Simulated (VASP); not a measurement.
The cell holds one Al (fcc) (111) slab, with vacuum along c, ions free to move until forces fall under 0.03 eV/Å, no reconstruction beyond this cell, dipole correction on.

Given:

```yaml
crystal:
  lattice:
    - [2.85372, 0.00000, 0.00000]
    - [-1.42686, 2.47139, 0.00000]
    - [0.00000, 0.00000, 24.26749]
  atoms:
    - { symbol: Al, position: [0.00000, 0.00000, 0.35308] }
    - { symbol: Al, position: [0.66667, 0.33333, 0.45075] }
    - { symbol: Al, position: [0.33333, 0.66667, 0.54925] }
    - { symbol: Al, position: [0.00000, 0.00000, 0.64692] }
```

All values below come from PBE GGA, VASP's PBE PAW potentials (set 64) (plane waves; VASP). Run with 400 eV cut-off, 11×11×1 Γ-centred mesh, first-order Methfessel-Paxton smearing of 0.10 eV, potentials Al.

Slab and bulk use different k-meshes, so the surface energy is good to a few per cent at best.

**Question.** Predict its surface energy, work function, band gap (on the k-mesh).

**Answer.** 
```json
{
 "surface_energy": "0.87 J/m²",
 "work_function": "4.07 eV",
 "band gap (on the k-mesh)": "none (metal, semimetal or under 0.01 eV)"
}
```

Measured: work function 4.32 eV (computed value off by -0.25 eV), as given by Richard Tran et al., Surface Science (2019), arXiv:1902.07811.

The cell is a thin slab with vacuum, built from Al (fcc): (111) face.
